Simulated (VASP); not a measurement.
# TaN (Fm-3m) in VASP: settings compared, part 5 of 7

VASP 6.6.1. The steps go on from the part before.

## 68. Equation of state, PBE, 10.49 Å³/atom

INCAR

```
  PREC = Accurate
  ENCUT = 460
  EDIFF = 1E-7
  ISMEAR = 0
  SIGMA = 0.05
  LREAL = Auto
  LASPH = T
  NELM = 100
  ALGO = Normal
  ISIF = 2
  LWAVE = F
  LCHARG = F
  GGA = PE
  ADDGRID = F
```

KPOINTS

```
Automatic mesh
0
Gamma
  8 8 8
```

POSCAR

```
TaN
1.0
    0.0000000000      2.1889848768      2.1889848768
    2.1889848768      0.0000000000      2.1889848768
    2.1889848768      2.1889848768      0.0000000000
Ta N
1 1
Direct
    0.5000000000      0.5000000000      0.5000000000
    0.0000000000      0.0000000000      0.0000000000
```

Launch:

```bash
$ cat potpaw_PBE.64/Ta_pv/POTCAR potpaw_PBE.64/N/POTCAR > POTCAR
$ mpirun -np 1 vasp_std > vasp.out
```

Run time: 14 s. Hardware: 1 thread of Intel Xeon Platinum 8488C (Sapphire Rapids), shared host; peak memory 0.14 GiB.

The run converged, but some of its settings lie outside the range that counts as converged, so its numbers aren't taken as properties of the crystal.

Results:

- Free energy: -21.7847 eV
- Pressure: 9.9 GPa
- Band gap on the k mesh: none (metal or under the smearing width)

Caveat: the cutoff is under 1.25 times the usual one of these potentials, so pressure, stress and relaxed cells hold a basis-set (Pulay) error.

## 69. Equation of state, PBE, 11.14 Å³/atom

INCAR is that of step 68.

KPOINTS is that of step 68.

POSCAR

```
TaN
1.0
    0.0000000000      2.2332187111      2.2332187111
    2.2332187111      0.0000000000      2.2332187111
    2.2332187111      2.2332187111      0.0000000000
Ta N
1 1
Direct
    0.5000000000      0.5000000000      0.5000000000
    0.0000000000      0.0000000000      0.0000000000
```

Potentials or basis: VASP PAW PBE potentials, release 64 (Ta_pv, N).

Launch:

```bash
$ cat potpaw_PBE.64/Ta_pv/POTCAR potpaw_PBE.64/N/POTCAR > POTCAR
$ mpirun -np 1 vasp_std > vasp.out
```

Run time: 12 s. Hardware: 1 thread of Intel Xeon Platinum 8488C (Sapphire Rapids), shared host; peak memory 0.14 GiB.

These settings aren't checked as converged: the numbers below hold their error.

Results:

* Free energy: -21.7858 eV
* Pressure: -9.9 GPa
* Band gap on the k mesh: none (metal or under the smearing width)

Caveat: the cutoff is under 1.25 times the usual one of these potentials, so pressure, stress and relaxed cells hold a basis-set (Pulay) error.

## 70. Equation of state, PBE, 10.49 Å³/atom

Edit INCAR of step 69 so:

```diff
@@ -2,6 +2,6 @@
   ENCUT = 460
-  EDIFF = 1E-7
+  EDIFF = 0.01
   ISMEAR = 0
   SIGMA = 0.05
-  LREAL = Auto
+  LREAL = F
   LASPH = T
```

KPOINTS is that of step 69.

POSCAR

```
TaN
1.0
    0.0000000000      2.1889848768      2.1889848768
    2.1889848768      0.0000000000      2.1889848768
    2.1889848768      2.1889848768      0.0000000000
Ta N
1 1
Direct
    0.5000000000      0.5000000000      0.5000000000
    0.0000000000      0.0000000000      0.0000000000
```

Launch:

```bash
$ cat potpaw_PBE.64/Ta_pv/POTCAR potpaw_PBE.64/N/POTCAR > POTCAR
$ mpirun -np 1 vasp_std > vasp.out
```

It took 3.6 s on 1 thread of Intel Xeon Platinum 8488C (Sapphire Rapids), shared host; peak memory 0.14 GiB.

These settings aren't checked as converged: the numbers below hold their error.

What came out:

```yaml
Free_energy: -21.7842 eV
Pressure: 10.8 GPa
Band_gap_on_the_k_mesh: none (metal or under the smearing width)
```

Caveat: the cutoff is under 1.25 times the usual one of these potentials, so pressure, stress and relaxed cells hold a basis-set (Pulay) error.

## 71. Equation of state, PBE, 11.14 Å³/atom

INCAR is that of step 70.

KPOINTS is that of step 70.

POSCAR

```
TaN
1.0
    0.0000000000      2.2332187111      2.2332187111
    2.2332187111      0.0000000000      2.2332187111
    2.2332187111      2.2332187111      0.0000000000
Ta N
1 1
Direct
    0.5000000000      0.5000000000      0.5000000000
    0.0000000000      0.0000000000      0.0000000000
```

Launch:

```bash
$ cat potpaw_PBE.64/Ta_pv/POTCAR potpaw_PBE.64/N/POTCAR > POTCAR
$ mpirun -np 1 vasp_std > vasp.out
```

It took 3.7 s on 1 thread of Intel Xeon Platinum 8488C (Sapphire Rapids), shared host; peak memory 0.13 GiB.

The run converged, but some of its settings lie outside the range that counts as converged, so its numbers aren't taken as properties of the crystal.

Results:

```
Free energy            : -21.7854 eV
Pressure               : -9.3 GPa
Band gap on the k mesh : none (metal or under the smearing width)
```

Caveat: the cutoff is under 1.25 times the usual one of these potentials, so pressure, stress and relaxed cells hold a basis-set (Pulay) error.

## 72. Equation of state, PBE, 10.49 Å³/atom

Edit INCAR of step 71 so:

```diff
@@ -2,3 +2,3 @@
   ENCUT = 460
-  EDIFF = 0.01
+  EDIFF = 0.001
   ISMEAR = 0
```

KPOINTS is that of step 71.

POSCAR

```
TaN
1.0
    0.0000000000      2.1889848768      2.1889848768
    2.1889848768      0.0000000000      2.1889848768
    2.1889848768      2.1889848768      0.0000000000
Ta N
1 1
Direct
    0.5000000000      0.5000000000      0.5000000000
    0.0000000000      0.0000000000      0.0000000000
```

Potentials or basis: VASP PAW PBE potentials, release 64 (Ta_pv, N).

Launch:

```bash
$ cat potpaw_PBE.64/Ta_pv/POTCAR potpaw_PBE.64/N/POTCAR > POTCAR
$ mpirun -np 1 vasp_std > vasp.out
```

Run time: 4 s. Hardware: 1 thread of Intel Xeon Platinum 8488C (Sapphire Rapids), shared host; peak memory 0.14 GiB.

The run converged, but some of its settings lie outside the range that counts as converged, so its numbers aren't taken as properties of the crystal.

Results:

```yaml
Free_energy: -21.7842 eV
Pressure: 10.1 GPa
Band_gap_on_the_k_mesh: none (metal or under the smearing width)
```

Caveat: the cutoff is under 1.25 times the usual one of these potentials, so pressure, stress and relaxed cells hold a basis-set (Pulay) error.

## 73. Equation of state, PBE, 11.14 Å³/atom

INCAR is that of step 72.

KPOINTS is that of step 72.

POSCAR

```
TaN
1.0
    0.0000000000      2.2332187111      2.2332187111
    2.2332187111      0.0000000000      2.2332187111
    2.2332187111      2.2332187111      0.0000000000
Ta N
1 1
Direct
    0.5000000000      0.5000000000      0.5000000000
    0.0000000000      0.0000000000      0.0000000000
```

Launch:

```bash
$ cat potpaw_PBE.64/Ta_pv/POTCAR potpaw_PBE.64/N/POTCAR > POTCAR
$ mpirun -np 1 vasp_std > vasp.out
```

Wall time 4 s (1 thread of Intel Xeon Platinum 8488C (Sapphire Rapids), shared host); peak memory 0.14 GiB.

These settings aren't checked as converged: the numbers below hold their error.

What came out:

- Free energy: -21.7853 eV
- Pressure: -9.6 GPa
- Band gap on the k mesh: none (metal or under the smearing width)

Caveat: the cutoff is under 1.25 times the usual one of these potentials, so pressure, stress and relaxed cells hold a basis-set (Pulay) error.

## 74. Equation of state, PBE, 10.49 Å³/atom

Edit INCAR of step 73 so:

```diff
@@ -2,3 +2,3 @@
   ENCUT = 460
-  EDIFF = 0.001
+  EDIFF = 1E-4
   ISMEAR = 0
```

KPOINTS is that of step 73.

POSCAR

```
TaN
1.0
    0.0000000000      2.1889848768      2.1889848768
    2.1889848768      0.0000000000      2.1889848768
    2.1889848768      2.1889848768      0.0000000000
Ta N
1 1
Direct
    0.5000000000      0.5000000000      0.5000000000
    0.0000000000      0.0000000000      0.0000000000
```

Launch:

```bash
$ cat potpaw_PBE.64/Ta_pv/POTCAR potpaw_PBE.64/N/POTCAR > POTCAR
$ mpirun -np 1 vasp_std > vasp.out
```

Run time: 4.2 s. Hardware: 1 thread of Intel Xeon Platinum 8488C (Sapphire Rapids), shared host; peak memory 0.14 GiB.

These settings aren't checked as converged: the numbers below hold their error.

Results:

| Property | Result |
| --- | --- |
| Free energy | -21.7841 eV |
| Pressure | 9.9 GPa |
| Band gap on the k mesh | none (metal or under the smearing width) |

Caveat: the cutoff is under 1.25 times the usual one of these potentials, so pressure, stress and relaxed cells hold a basis-set (Pulay) error.

## 75. Equation of state, PBE, 11.14 Å³/atom

INCAR is that of step 74.

KPOINTS is that of step 74.

POSCAR

```
TaN
1.0
    0.0000000000      2.2332187111      2.2332187111
    2.2332187111      0.0000000000      2.2332187111
    2.2332187111      2.2332187111      0.0000000000
Ta N
1 1
Direct
    0.5000000000      0.5000000000      0.5000000000
    0.0000000000      0.0000000000      0.0000000000
```

Potentials or basis: VASP PAW PBE potentials, release 64 (Ta_pv, N).

Launch:

```bash
$ cat potpaw_PBE.64/Ta_pv/POTCAR potpaw_PBE.64/N/POTCAR > POTCAR
$ mpirun -np 1 vasp_std > vasp.out
```

It took 4.3 s on 1 thread of Intel Xeon Platinum 8488C (Sapphire Rapids), shared host; peak memory 0.14 GiB.

The run converged, but some of its settings lie outside the range that counts as converged, so its numbers aren't taken as properties of the crystal.

What came out:

- Free energy: -21.7852 eV
- Pressure: -9.9 GPa
- Band gap on the k mesh: none (metal or under the smearing width)

Caveat: the cutoff is under 1.25 times the usual one of these potentials, so pressure, stress and relaxed cells hold a basis-set (Pulay) error.

## 76. Equation of state, PBE, 10.49 Å³/atom

Edit INCAR of step 75 so:

```diff
@@ -2,3 +2,3 @@
   ENCUT = 460
-  EDIFF = 1E-4
+  EDIFF = 1E-5
   ISMEAR = 0
```

KPOINTS is that of step 75.

POSCAR

```
TaN
1.0
    0.0000000000      2.1889848768      2.1889848768
    2.1889848768      0.0000000000      2.1889848768
    2.1889848768      2.1889848768      0.0000000000
Ta N
1 1
Direct
    0.5000000000      0.5000000000      0.5000000000
    0.0000000000      0.0000000000      0.0000000000
```

Launch:

```bash
$ cat potpaw_PBE.64/Ta_pv/POTCAR potpaw_PBE.64/N/POTCAR > POTCAR
$ mpirun -np 1 vasp_std > vasp.out
```

Run time: 4.6 s. Hardware: 1 thread of Intel Xeon Platinum 8488C (Sapphire Rapids), shared host; peak memory 0.13 GiB.

These settings aren't checked as converged: the numbers below hold their error.

Results:

```
Free energy            : -21.7841 eV
Pressure               : 9.8 GPa
Band gap on the k mesh : none (metal or under the smearing width)
```

Caveat: the cutoff is under 1.25 times the usual one of these potentials, so pressure, stress and relaxed cells hold a basis-set (Pulay) error.

## 77. Equation of state, PBE, 11.14 Å³/atom

INCAR is that of step 76.

KPOINTS is that of step 76.

POSCAR

```
TaN
1.0
    0.0000000000      2.2332187111      2.2332187111
    2.2332187111      0.0000000000      2.2332187111
    2.2332187111      2.2332187111      0.0000000000
Ta N
1 1
Direct
    0.5000000000      0.5000000000      0.5000000000
    0.0000000000      0.0000000000      0.0000000000
```

Launch:

```bash
$ cat potpaw_PBE.64/Ta_pv/POTCAR potpaw_PBE.64/N/POTCAR > POTCAR
$ mpirun -np 1 vasp_std > vasp.out
```

It took 4.6 s on 1 thread of Intel Xeon Platinum 8488C (Sapphire Rapids), shared host; peak memory 0.14 GiB.

These settings aren't checked as converged: the numbers below hold their error.

What came out:

```
Free energy            : -21.7852 eV
Pressure               : -9.9 GPa
Band gap on the k mesh : none (metal or under the smearing width)
```

Caveat: the cutoff is under 1.25 times the usual one of these potentials, so pressure, stress and relaxed cells hold a basis-set (Pulay) error.

## 78. Equation of state, PBE, 10.49 Å³/atom

Edit INCAR of step 77 so:

```diff
@@ -2,3 +2,3 @@
   ENCUT = 460
-  EDIFF = 1E-5
+  EDIFF = 1E-6
   ISMEAR = 0
```

KPOINTS is that of step 77.

POSCAR

```
TaN
1.0
    0.0000000000      2.1889848768      2.1889848768
    2.1889848768      0.0000000000      2.1889848768
    2.1889848768      2.1889848768      0.0000000000
Ta N
1 1
Direct
    0.5000000000      0.5000000000      0.5000000000
    0.0000000000      0.0000000000      0.0000000000
```

Potentials or basis: VASP PAW PBE potentials, release 64 (Ta_pv, N).

Launch:

```bash
$ cat potpaw_PBE.64/Ta_pv/POTCAR potpaw_PBE.64/N/POTCAR > POTCAR
$ mpirun -np 1 vasp_std > vasp.out
```

It took 5.4 s on 1 thread of Intel Xeon Platinum 8488C (Sapphire Rapids), shared host; peak memory 0.13 GiB.

The run converged, but some of its settings lie outside the range that counts as converged, so its numbers aren't taken as properties of the crystal.

Results:

```yaml
Free_energy: -21.7841 eV
Pressure: 9.8 GPa
Band_gap_on_the_k_mesh: none (metal or under the smearing width)
```

Caveat: the cutoff is under 1.25 times the usual one of these potentials, so pressure, stress and relaxed cells hold a basis-set (Pulay) error.

## 79. Equation of state, PBE, 11.14 Å³/atom

INCAR is that of step 78.

KPOINTS is that of step 78.

POSCAR

```
TaN
1.0
    0.0000000000      2.2332187111      2.2332187111
    2.2332187111      0.0000000000      2.2332187111
    2.2332187111      2.2332187111      0.0000000000
Ta N
1 1
Direct
    0.5000000000      0.5000000000      0.5000000000
    0.0000000000      0.0000000000      0.0000000000
```

Launch:

```bash
$ cat potpaw_PBE.64/Ta_pv/POTCAR potpaw_PBE.64/N/POTCAR > POTCAR
$ mpirun -np 1 vasp_std > vasp.out
```

Wall time 5.1 s (1 thread of Intel Xeon Platinum 8488C (Sapphire Rapids), shared host); peak memory 0.14 GiB.

These settings aren't checked as converged: the numbers below hold their error.

Results:

```
Free energy            : -21.7852 eV
Pressure               : -9.9 GPa
Band gap on the k mesh : none (metal or under the smearing width)
```

Caveat: the cutoff is under 1.25 times the usual one of these potentials, so pressure, stress and relaxed cells hold a basis-set (Pulay) error.

## 80. Equation of state, PBE, 10.49 Å³/atom

Edit INCAR of step 79 so:

```diff
@@ -2,3 +2,3 @@
   ENCUT = 460
-  EDIFF = 1E-6
+  EDIFF = 1E-7
   ISMEAR = 0
@@ -13,2 +13,2 @@
   GGA = PE
-  ADDGRID = F
+  ADDGRID = T
```

KPOINTS is that of step 79.

POSCAR

```
TaN
1.0
    0.0000000000      2.1889848768      2.1889848768
    2.1889848768      0.0000000000      2.1889848768
    2.1889848768      2.1889848768      0.0000000000
Ta N
1 1
Direct
    0.5000000000      0.5000000000      0.5000000000
    0.0000000000      0.0000000000      0.0000000000
```

Launch:

```bash
$ cat potpaw_PBE.64/Ta_pv/POTCAR potpaw_PBE.64/N/POTCAR > POTCAR
$ mpirun -np 1 vasp_std > vasp.out
```

Wall time 12 s (1 thread of Intel Xeon Platinum 8488C (Sapphire Rapids), shared host); peak memory 0.22 GiB.

The run converged, but some of its settings lie outside the range that counts as converged, so its numbers aren't taken as properties of the crystal.

Results:

```yaml
Free_energy: -21.7841 eV
Pressure: 9.8 GPa
Band_gap_on_the_k_mesh: none (metal or under the smearing width)
```

Caveat: the cutoff is under 1.25 times the usual one of these potentials, so pressure, stress and relaxed cells hold a basis-set (Pulay) error.

## 81. Equation of state, PBE, 11.14 Å³/atom

INCAR is that of step 80.

KPOINTS is that of step 80.

POSCAR

```
TaN
1.0
    0.0000000000      2.2332187111      2.2332187111
    2.2332187111      0.0000000000      2.2332187111
    2.2332187111      2.2332187111      0.0000000000
Ta N
1 1
Direct
    0.5000000000      0.5000000000      0.5000000000
    0.0000000000      0.0000000000      0.0000000000
```

Potentials or basis: VASP PAW PBE potentials, release 64 (Ta_pv, N).

Launch:

```bash
$ cat potpaw_PBE.64/Ta_pv/POTCAR potpaw_PBE.64/N/POTCAR > POTCAR
$ mpirun -np 1 vasp_std > vasp.out
```

Wall time 10 s (1 thread of Intel Xeon Platinum 8488C (Sapphire Rapids), shared host); peak memory 0.22 GiB.

These settings aren't checked as converged: the numbers below hold their error.

Results:

```yaml
Free_energy: -21.7852 eV
Pressure: -9.9 GPa
Band_gap_on_the_k_mesh: none (metal or under the smearing width)
```

Caveat: the cutoff is under 1.25 times the usual one of these potentials, so pressure, stress and relaxed cells hold a basis-set (Pulay) error.

## 82. Equation of state, PBE, 10.49 Å³/atom

Edit INCAR of step 81 so:

```diff
@@ -6,3 +6,3 @@
   LREAL = F
-  LASPH = T
+  LASPH = F
   NELM = 100
@@ -13,2 +13,2 @@
   GGA = PE
-  ADDGRID = T
+  ADDGRID = F
```

KPOINTS is that of step 81.

POSCAR

```
TaN
1.0
    0.0000000000      2.1889848768      2.1889848768
    2.1889848768      0.0000000000      2.1889848768
    2.1889848768      2.1889848768      0.0000000000
Ta N
1 1
Direct
    0.5000000000      0.5000000000      0.5000000000
    0.0000000000      0.0000000000      0.0000000000
```

Launch:

```bash
$ cat potpaw_PBE.64/Ta_pv/POTCAR potpaw_PBE.64/N/POTCAR > POTCAR
$ mpirun -np 1 vasp_std > vasp.out
```

Run time: 4.6 s. Hardware: 1 thread of Intel Xeon Platinum 8488C (Sapphire Rapids), shared host; peak memory 0.13 GiB.

These settings aren't checked as converged: the numbers below hold their error.

What came out:

* Free energy: -21.7836 eV
* Pressure: 9.8 GPa
* Band gap on the k mesh: none (metal or under the smearing width)

Caveat: the cutoff is under 1.25 times the usual one of these potentials, so pressure, stress and relaxed cells hold a basis-set (Pulay) error.

## 83. Equation of state, PBE, 11.14 Å³/atom

INCAR is that of step 82.

KPOINTS is that of step 82.

POSCAR

```
TaN
1.0
    0.0000000000      2.2332187111      2.2332187111
    2.2332187111      0.0000000000      2.2332187111
    2.2332187111      2.2332187111      0.0000000000
Ta N
1 1
Direct
    0.5000000000      0.5000000000      0.5000000000
    0.0000000000      0.0000000000      0.0000000000
```

Launch:

```bash
$ cat potpaw_PBE.64/Ta_pv/POTCAR potpaw_PBE.64/N/POTCAR > POTCAR
$ mpirun -np 1 vasp_std > vasp.out
```

It took 4.6 s on 1 thread of Intel Xeon Platinum 8488C (Sapphire Rapids), shared host; peak memory 0.14 GiB.

These settings aren't checked as converged: the numbers below hold their error.

What came out:

```yaml
Free_energy: -21.7847 eV
Pressure: -9.9 GPa
Band_gap_on_the_k_mesh: none (metal or under the smearing width)
```

Caveat: the cutoff is under 1.25 times the usual one of these potentials, so pressure, stress and relaxed cells hold a basis-set (Pulay) error.

## 84. Equation of state, PBE, 10.49 Å³/atom

INCAR

```
  PREC = Normal
  ENCUT = 460
  EDIFF = 1E-4
  ISMEAR = 0
  SIGMA = 0.05
  LREAL = Auto
  LASPH = T
  NELM = 100
  ALGO = Normal
  ISIF = 2
  LWAVE = F
  LCHARG = F
  GGA = PE
  ADDGRID = F
```

KPOINTS is that of step 83.

POSCAR

```
TaN
1.0
    0.0000000000      2.1889848768      2.1889848768
    2.1889848768      0.0000000000      2.1889848768
    2.1889848768      2.1889848768      0.0000000000
Ta N
1 1
Direct
    0.5000000000      0.5000000000      0.5000000000
    0.0000000000      0.0000000000      0.0000000000
```

Potentials or basis: VASP PAW PBE potentials, release 64 (Ta_pv, N).

Launch:

```bash
$ cat potpaw_PBE.64/Ta_pv/POTCAR potpaw_PBE.64/N/POTCAR > POTCAR
$ mpirun -np 1 vasp_std > vasp.out
```

Run time: 3.6 s. Hardware: 1 thread of Intel Xeon Platinum 8488C (Sapphire Rapids), shared host; peak memory 0.11 GiB.

These settings aren't checked as converged: the numbers below hold their error.

What came out:

```yaml
Free_energy: -21.7862 eV
Pressure: 9.9 GPa
Band_gap_on_the_k_mesh: none (metal or under the smearing width)
```

Caveat: the cutoff is under 1.25 times the usual one of these potentials, so pressure, stress and relaxed cells hold a basis-set (Pulay) error.

## 85. Equation of state, PBE, 11.14 Å³/atom

INCAR is that of step 84.

KPOINTS is that of step 84.

POSCAR

```
TaN
1.0
    0.0000000000      2.2332187111      2.2332187111
    2.2332187111      0.0000000000      2.2332187111
    2.2332187111      2.2332187111      0.0000000000
Ta N
1 1
Direct
    0.5000000000      0.5000000000      0.5000000000
    0.0000000000      0.0000000000      0.0000000000
```

Launch:

```bash
$ cat potpaw_PBE.64/Ta_pv/POTCAR potpaw_PBE.64/N/POTCAR > POTCAR
$ mpirun -np 1 vasp_std > vasp.out
```

It took 5.4 s on 1 thread of Intel Xeon Platinum 8488C (Sapphire Rapids), shared host; peak memory 0.12 GiB.

The run converged, but some of its settings lie outside the range that counts as converged, so its numbers aren't taken as properties of the crystal.

Results:

```yaml
Free_energy: -21.7859 eV
Pressure: -9.9 GPa
Band_gap_on_the_k_mesh: none (metal or under the smearing width)
```

Caveat: the cutoff is under 1.25 times the usual one of these potentials, so pressure, stress and relaxed cells hold a basis-set (Pulay) error.

## 86. Equation of state, PBE, 10.49 Å³/atom

INCAR

```
  PREC = Accurate
  ENCUT = 520
  EDIFF = 1E-7
  ISMEAR = 0
  SIGMA = 0.05
  LREAL = F
  LASPH = T
  NELM = 100
  ALGO = Normal
  ISIF = 2
  LWAVE = F
  LCHARG = F
  GGA = PE
  ADDGRID = F
```

KPOINTS is that of step 85.

POSCAR

```
TaN
1.0
    0.0000000000      2.1889848768      2.1889848768
    2.1889848768      0.0000000000      2.1889848768
    2.1889848768      2.1889848768      0.0000000000
Ta N
1 1
Direct
    0.5000000000      0.5000000000      0.5000000000
    0.0000000000      0.0000000000      0.0000000000
```

Launch:

```bash
$ cat potpaw_PBE.64/Ta_pv/POTCAR potpaw_PBE.64/N/POTCAR > POTCAR
$ mpirun -np 1 vasp_std > vasp.out
```

It took 5.3 s on 1 thread of Intel Xeon Platinum 8488C (Sapphire Rapids), shared host; peak memory 0.14 GiB.

These settings aren't checked as converged: the numbers below hold their error.

What came out:

* Free energy: -21.7821 eV
* Pressure: 10.4 GPa
* Band gap on the k mesh: none (metal or under the smearing width)

## 87. Equation of state, PBE, 11.14 Å³/atom

INCAR is that of step 86.

KPOINTS is that of step 86.

POSCAR

```
TaN
1.0
    0.0000000000      2.2332187111      2.2332187111
    2.2332187111      0.0000000000      2.2332187111
    2.2332187111      2.2332187111      0.0000000000
Ta N
1 1
Direct
    0.5000000000      0.5000000000      0.5000000000
    0.0000000000      0.0000000000      0.0000000000
```

Potentials or basis: VASP PAW PBE potentials, release 64 (Ta_pv, N).

Launch:

```bash
$ cat potpaw_PBE.64/Ta_pv/POTCAR potpaw_PBE.64/N/POTCAR > POTCAR
$ mpirun -np 1 vasp_std > vasp.out
```

Wall time 5.4 s (1 thread of Intel Xeon Platinum 8488C (Sapphire Rapids), shared host); peak memory 0.14 GiB.

The run converged, but some of its settings lie outside the range that counts as converged, so its numbers aren't taken as properties of the crystal.

What came out:

```
Free energy            : -21.7829 eV
Pressure               : -9.4 GPa
Band gap on the k mesh : none (metal or under the smearing width)
```

(Part 5 of 7 ends here.)
